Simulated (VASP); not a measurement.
# MgCdS2 (P4/mmm) in VASP: G0W0 quasiparticle levels with r2SCAN

Aim: the G0W0 quasiparticle levels of MgCdS2 with r2SCAN.

Everything below comes from runs of VASP 6.6.1. Logs are shortened: lines on timing, memory, paths and dates and some standing lists are left out, and cuts for length are marked.

### Step 1. The cell of the first run

The structure is tetragonal, space group P4/mmm (No. 123). The conventional cell has a = 3.783 Å, b = 3.783 Å, c = 5.353 Å, α = 90.00°, β = 90.00°, γ = 90.00°. Mg (site symmetry 4/mmm) has 6 S at 2.67 to 2.68 Å within 3.5 Å. Within 3.5 Å of Cd (site symmetry 4/mmm) lie 6 S at 2.67 to 2.68 Å. Within 3.5 Å of S (site symmetry 4/mmm) lie 4 Mg at 2.67 Å and 2 Cd at 2.68 Å. Within 3.5 Å of S (site symmetry 4/mmm) lie 4 Cd at 2.67 Å and 2 Mg at 2.68 Å.

### Step 2. G0W0 quasiparticle levels, r2SCAN

Input file POSCAR:

```
MgCdS2
1.0
    3.7829925624      0.0000000000      0.0000000000
    0.0000000000      3.7829925624      0.0000000000
    0.0000000000      0.0000000000      5.3525012346
Mg Cd S
1 1 2
Direct
    0.5000000000      0.5000000000      0.5000000000
    0.0000000000      0.0000000000      0.0000000000
    0.0000000000      0.0000000000      0.5000000000
    0.5000000000      0.5000000000      0.0000000000
```

Input file INCAR.step1:

```
PREC     = Accurate       # precision mode
ENCUT    = 500            # plane-wave cutoff, eV
EDIFF    = 1E-8           # SCF threshold, eV
ISMEAR   = 0              # smearing method
SIGMA    = 0.01           # smearing width, eV
LREAL    = False          # projectors in reciprocal space
LASPH    = True           # aspherical terms in the spheres
NELM     = 60             # most SCF steps
ALGO     = Normal         # electronic algorithm
LWAVE    = True           # write WAVECAR
LCHARG   = False          # write CHGCAR
METAGGA  = R2SCAN         # meta-GGA
LMIXTAU  = True
```

Input file INCAR.step2:

```
PREC     = Accurate       # precision mode
ENCUT    = 500            # plane-wave cutoff, eV
EDIFF    = 1E-8           # SCF threshold, eV
ISMEAR   = 0              # smearing method
SIGMA    = 0.01           # smearing width, eV
LREAL    = False          # projectors in reciprocal space
LASPH    = True           # aspherical terms in the spheres
NELM     = 1              # most SCF steps
ALGO     = Exact          # electronic algorithm
LWAVE    = True           # write WAVECAR
LCHARG   = False          # write CHGCAR
METAGGA  = R2SCAN         # meta-GGA
LMIXTAU  = True         
NBANDS   = 137            # bands
LOPTICS  = True           # frequency-dependent dielectric function
ISTART   = 1
```

Input file INCAR.step3:

```
PREC     = Accurate       # precision mode
ENCUT    = 500            # plane-wave cutoff, eV
EDIFF    = 1E-8           # SCF threshold, eV
ISMEAR   = 0              # smearing method
SIGMA    = 0.01           # smearing width, eV
LREAL    = False          # projectors in reciprocal space
LASPH    = True           # aspherical terms in the spheres
ALGO     = EVGW0          # electronic algorithm
LWAVE    = False          # write WAVECAR
LCHARG   = False          # write CHGCAR
METAGGA  = R2SCAN         # meta-GGA
LMIXTAU  = True         
NELMGW   = 1            
NBANDS   = 137            # bands
ENCUTGW  = 80.0           # cutoff of the response function
NOMEGA   = 48             # frequency points
PRECFOCK = Fast         
ISTART   = 1            
NBANDSGW = 21
```

Input file KPOINTS:

```
Automatic mesh
0
Gamma
  4 4 2
```

Potentials or basis: VASP PAW PBE potentials, release 64 (Mg_GW, Cd_GW, S_GW).

Started as:

```sh
cat potpaw_PBE.64/Mg_GW/POTCAR potpaw_PBE.64/Cd_GW/POTCAR potpaw_PBE.64/S_GW/POTCAR > POTCAR
cp INCAR.step1 INCAR
mpirun -np 1 vasp_std > vasp.out
cp INCAR.step2 INCAR
mpirun -np 1 vasp_std > vasp.out
cp INCAR.step3 INCAR
mpirun -np 1 vasp_std > vasp.out
```

OUTCAR:

```text
PREC = Accurate
   ENCUT = 500
   EDIFF = 1E-8
   ISMEAR = 0
   LREAL = False
   LASPH = True
   METAGGA = R2SCAN
   NELMGW = 1
   ENCUTGW = 80.0
   PRECFOCK = Fast
   ISTART = 1

 ion  position               nearest neighbor table
   1  0.500  0.500  0.500-
   2  0.000  0.000  0.000-   4 2.67   4 2.67   4 2.67   4 2.67   3 2.68   3 2.68
   3  0.000  0.000  0.500-   2 2.68   2 2.68
   4  0.500  0.500  0.000-   2 2.67   2 2.67   2 2.67   2 2.67

  LATTYP: Found a simple tetragonal cell.
 ALAT       =     3.7829925624
 C/A-ratio  =     1.4148854766

  Lattice vectors:

 A1 = (   3.7829925624,   0.0000000000,   0.0000000000)
 A2 = (   0.0000000000,   3.7829925624,   0.0000000000)
 A3 = (   0.0000000000,   0.0000000000,   5.3525012346)

Analysis of symmetry for initial positions (statically):
=====================================================================
 Subroutine PRICEL returns:
 Original cell was already a primitive cell.

 Routine SETGRP: Setting up the symmetry group for a
 simple tetragonal supercell.

 Subroutine GETGRP returns: Found 16 space group operations
 (whereof 16 operations were pure point group operations)
 out of a pool of 16 trial point group operations.

The static configuration has the point symmetry D_4h.

Analysis of symmetry for dynamics (positions and initial velocities):
=====================================================================
 Subroutine PRICEL returns:
 Original cell was already a primitive cell.

 Routine SETGRP: Setting up the symmetry group for a
 simple tetragonal supercell.

 Subroutine GETGRP returns: Found 16 space group operations
 (whereof 16 operations were pure point group operations)
 out of a pool of 16 trial point group operations.

The dynamic configuration has the point symmetry D_4h.

 Subroutine INISYM returns: Found 16 space group operations
 (whereof 16 operations are pure point group operations),
 and found     1 'primitive' translations

----------------------------------------------------------------------------------------

                                     Primitive cell

  volume of cell :      76.5998

  direct lattice vectors                    reciprocal lattice vectors
     3.782992562  0.000000000  0.000000000     0.264340990  0.000000000  0.000000000
     0.000000000  3.782992562  0.000000000     0.000000000  0.264340990  0.000000000
     0.000000000  0.000000000  5.352501235     0.000000000  0.000000000  0.186828542

  length of vectors
     3.782992562  3.782992562  5.352501235     0.264340990  0.264340990  0.186828542

  position of ions in fractional coordinates (direct lattice)
     0.500000000  0.500000000  0.500000000
     0.000000000  0.000000000  0.000000000
     0.000000000  0.000000000  0.500000000
     0.500000000  0.500000000  0.000000000

  ion indices of the primitive-cell ions
   primitive index   ion index
                 1           1
                 2           2
                 3           3
                 4           4

----------------------------------------------------------------------------------------

 KPOINTS: Automatic mesh

Automatic generation of k-mesh.
 Grid dimensions read from file:
 generate k-points for:    4    4    2

 Generating k-lattice:

  Cartesian coordinates                     Fractional coordinates (reciprocal lattice)
     0.066085248  0.000000000  0.000000000     0.250000000  0.000000000  0.000000000
     0.000000000  0.066085248  0.000000000     0.000000000  0.250000000  0.000000000
     0.000000000  0.000000000  0.093414271     0.000000000  0.000000000  0.500000000

  Length of vectors
     0.066085248  0.066085248  0.093414271

  Shift w.r.t. Gamma in fractional coordinates (k-lattice)
     0.000000000  0.000000000  0.000000000

 Subroutine IBZKPT returns following result:
 ===========================================

 Found     12 irreducible k-points:

 Following reciprocal coordinates:
            Coordinates               Weight
  0.000000  0.000000  0.000000      1.000000
  0.250000  0.000000  0.000000      4.000000
  0.500000  0.000000  0.000000      2.000000
  0.250000  0.250000  0.000000      4.000000
  0.500000  0.250000  0.000000      4.000000
  0.500000  0.500000  0.000000      1.000000
  0.000000  0.000000  0.500000      1.000000
  0.250000  0.000000  0.500000      4.000000
  0.500000  0.000000  0.500000      2.000000
  0.250000  0.250000  0.500000      4.000000
  0.500000  0.250000  0.500000      4.000000
  0.500000  0.500000  0.500000      1.000000
   k-points           NKPTS =     12   k-points in BZ     NKDIM =     32   number of bands    NBANDS=    137
   number of dos      NEDOS =    301   number of ions     NIONS =      4
   total plane-waves  NPLWV =  31360
   dimension x,y,z NGX =    28 NGY =   28 NGZ =   40
   dimension x,y,z NGXF=    56 NGYF=   56 NGZF=   80
   ions per type =               1   1   2
   NGX,Y,Z   is equivalent  to a cutoff of  12.30, 12.30, 12.42 a.u.
   NGXF,Y,Z  is equivalent  to a cutoff of  24.61, 24.61, 24.85 a.u.
 SYSTEM =  unknown system
   PREC   = accura    normal or accurate (medium, high low for compatibility)
   ISTART =      1    job   : 0-new  1-cont  2-samecut
   ICHARG =      0    charge: 1-file 2-atom 10-const
   ISPIN  =      1    spin polarized calculation?
   LNONCOLLINEAR =      F non collinear calculations
   LSORBIT =      F    spin-orbit coupling
   LASPH  =      T    aspherical Exc in radial PAW
   ENCUT  =  500.0 eV  36.75 Ry    6.06 a.u.   6.90  6.90  9.76*2*pi/ulx,y,z
   NELM   =     60;   NELMIN=  2; NELMDL=  0     # of ELM steps
   EDIFF  = 0.1E-07   stopping-criterion for ELM
   LREAL  =      F    real-space projection
   EDIFFG = 0.1E-06   stopping-criterion for IOM
   NSW    =      0    number of steps for IOM
   IBRION =     -1    ionic relax: 0-MD 1-quasi-New 2-CG
   NFREE  =      0    steps in history (QN), initial steepest desc. (CG)
   ISIF   =      0    stress and relaxation
   ISYM   =      3    0-nonsym 1-usesym 2-fastsym
   POTIM  = 0.5000    time-step for ionic-motion
   TEBEG  =    0.0;   TEEND  =   0.0 temperature during run
   PSTRESS=    0.0 pullay stress
   NELECT =      26.0000    total number of electrons
   NUPDOWN=      -1.0000    fix difference up-down
   EMIN   =  10.00;   EMAX   =-10.00  energy-range for DOS
   EFERMI =   0.00;   METHOD = LEGACY
   ISMEAR =     0;   SIGMA  =   0.01  broadening in eV -4-tet -1-fermi 0-gaus
   EFERMI_NEDOS =   21; number of points for ismear=-14 and -15
   IALGO  =     38    algorithm
   IMIX   =      4    mixing-type and parameters
     AMIX     =   0.40;   BMIX     =  1.00
     AMIX_MAG =   1.60;   BMIX_MAG =  1.00
  volume/ion in A,a.u.               =      19.15       129.23
  Fermi-wavevector in a.u.,A,eV,Ry     =   1.141975  2.158020 17.743460  1.304108
  Thomas-Fermi vector in A             =   2.278674
   LORBIT       =      0    0 simple, 1 ext, 2 COOP (PROOUT), +10 PAW based schemes
   METAGGA = R2SCAN    functional components
   LHFCALC =     T    Hartree Fock is set to
   PRECFOCK=fast      Normal, Fast or Accurate (Low or Medium for compatibility)
   ENCUT4O =  -1.0   cutoff for four orbital integrals eV
   NKREDX  =     1    reduce k-point grid by
   NKREDY  =     1    reduce k-point grid by
   NKREDZ  =     1    reduce k-point grid by
   AEXX    =    1.0000 exact exchange contribution
   HFSCREEN=    0.0000 screening length (either q_TF or 0.3 A-1)
   HFSCREENC=   0.0000 screening length for correlation (either q_TF or 0.3 A-1)
   ENCUTFOCK=  -1.0 apply spherical cutoff to Coloumb kernel
   IVDW    =     0    specifies the selected vdW correction
   LEPSILON=     F    determine dielectric tensor
   LRPA    =     F    only Hartree local field effects (RPA)
   LRPAFORCE           =     F    calculate RPA forces
   ENCUTGW             =  80.0    cutoff for response function in eV
   ENCUTGWSOFT         =  64.0    soft cutoff for Coulomb kernel in GW response function in eV
   ENCUTLF             =  -1.0    cutoff for local field effects
   NELMGW              =     1    number of iterations in solving QP/BSE equation
   NELMHF              =     1    number of iterations in the inner HF iteration
   NKREDLFX            =     1    NKREDLFY  =   1   NKREDLFZ  =   1
 non-spin polarized calculation
 Gauss-broadening in eV      SIGMA  =   0.01
  energy-cutoff  :      500.00
  volume of cell :       76.60
 maximum number of plane-waves:      1964
 NGX is ok and might be reduce to    28
  NGX = 16; NGY = 16; NGZ = 24
   NGX = 13   NGY = 13   NGZ = 19
 maximum number of plane-waves:       140
 NGX is ok and might be reduce to    14

 QP shifts <psi_nk| G(iteration)W_0 |psi_nk>: iteration 1
 for sc-GW calculations column KS-energies equals QP-energies in previous step
 and V_xc(KS)=  KS-energies - (<T + V_ion + V_H > + <T+V_H+V_ion>^1  + <V_x>^1)

 k-point   1 :       0.0000    0.0000    0.0000
  band No.  KS-energies  QP-energies   sigma(KS)   V_xc(KS)     V^pw_x(r,r')   Z            occupation Imag(sigma)

      1      -9.3108      -9.2457     -13.3869     -13.4827     -20.8073       0.6795       2.0000       1.3900
      2      -8.1067      -8.0036     -14.3311     -14.4806     -21.5171       0.6896       2.0000       1.1395
      3      -3.7950      -5.1607     -17.7521     -15.8656     -23.0230       0.7240       2.0000       0.3540
      4      -3.6403      -4.9932     -18.0910     -16.2314     -23.5375       0.7275       2.0000       0.4047
      5      -3.5453      -4.9272     -18.0610     -16.1629     -23.3515       0.7281       2.0000       0.3471
      6      -3.5453      -4.9272     -18.0610     -16.1629     -23.3515       0.7281       2.0000       0.3471
[... 13 lines left out ...]
     20      15.0877      15.7668      -9.3401     -10.2273      -4.6475       0.7654       0.0000      -0.1903
     21      15.5167      16.1563      -9.7101     -10.5408      -4.9024       0.7699       0.0000      -0.2281

 k-point   2 :       0.2500    0.0000    0.0000
  band No.  KS-energies  QP-energies   sigma(KS)   V_xc(KS)     V^pw_x(r,r')   Z            occupation Imag(sigma)

      1      -8.9433      -8.8421     -13.5160     -13.6624     -20.8733       0.6914       2.0000       1.3453
      2      -8.0173      -7.8857     -14.3023     -14.4937     -21.4831       0.6880       2.0000       1.1374
      3      -3.8448      -5.1444     -17.8257     -16.0261     -23.2961       0.7222       2.0000       0.4085
      4      -3.7773      -5.1120     -17.6424     -15.7993     -22.9183       0.7242       2.0000       0.3641
      5      -3.6497      -5.0133     -17.8439     -15.9644     -23.1205       0.7255       2.0000       0.3503
      6      -3.5363      -4.9207     -18.0752     -16.1755     -23.3646       0.7288       2.0000       0.3467
[... 13 lines left out ...]
     20      13.4559      13.8721      -8.8872      -9.4221      -4.4212       0.7780       0.0000      -0.1140
     21      13.8888      14.3632     -10.0323     -10.6499      -5.1636       0.7680       0.0000      -0.1883
[... 208 lines left out ...]
      5      -3.6249      -4.9966     -17.9038     -16.0162     -23.1789       0.7267       2.0000       0.3479
      6      -3.5395      -4.8879     -17.8675     -16.0142     -23.1348       0.7276       2.0000       0.3586
[... 13 lines left out ...]
     20      12.9317      13.3749      -9.9553     -10.5334      -5.2497       0.7666       0.0000      -0.1497
     21      13.6712      14.0646      -9.7330     -10.2508      -5.0224       0.7597       0.0000      -0.1609

 k-point  12 :       0.5000    0.5000    0.5000
  band No.  KS-energies  QP-energies   sigma(KS)   V_xc(KS)     V^pw_x(r,r')   Z            occupation Imag(sigma)

      1      -8.2127      -8.1171     -14.3899     -14.5319     -21.6510       0.6730       2.0000       1.1089
      2      -7.7198      -7.4964     -14.1815     -14.5056     -21.3203       0.6893       2.0000       1.1448
      3      -3.9078      -5.1845     -17.6964     -15.9156     -23.1439       0.7170       2.0000       0.3903
      4      -3.7071      -5.0658     -17.7285     -15.8522     -22.9912       0.7242       2.0000       0.3499
      5      -3.7071      -5.0658     -17.7285     -15.8522     -22.9912       0.7242       2.0000       0.3499
      6      -3.3776      -4.7558     -18.2288     -16.3391     -23.5302       0.7293       2.0000       0.3511
[... 13 lines left out ...]
     20      12.7743      13.1540      -9.5478     -10.0404      -5.1164       0.7707       0.0000      -0.1177
     21      12.7743      13.1540      -9.5478     -10.0404      -5.1164       0.7707       0.0000      -0.1177
```

It took 14 min on 1 thread of Intel Xeon 6975P-C (Granite Rapids), shared host; peak memory 1.3 GiB.

What came out:

```
Quasiparticle gap                                   : 1.25 eV
Least direct quasiparticle gap                      : 2.60 eV
Band gap of the starting levels on the mesh         : 0.71 eV
Least direct gap of the starting levels on the mesh : 2.02 eV
```

Caveat: the k points lie up to 0.59 Å⁻¹ apart; bands, screening cutoff and mesh are small and nothing is extrapolated, so the quasiparticle values aren't converged.
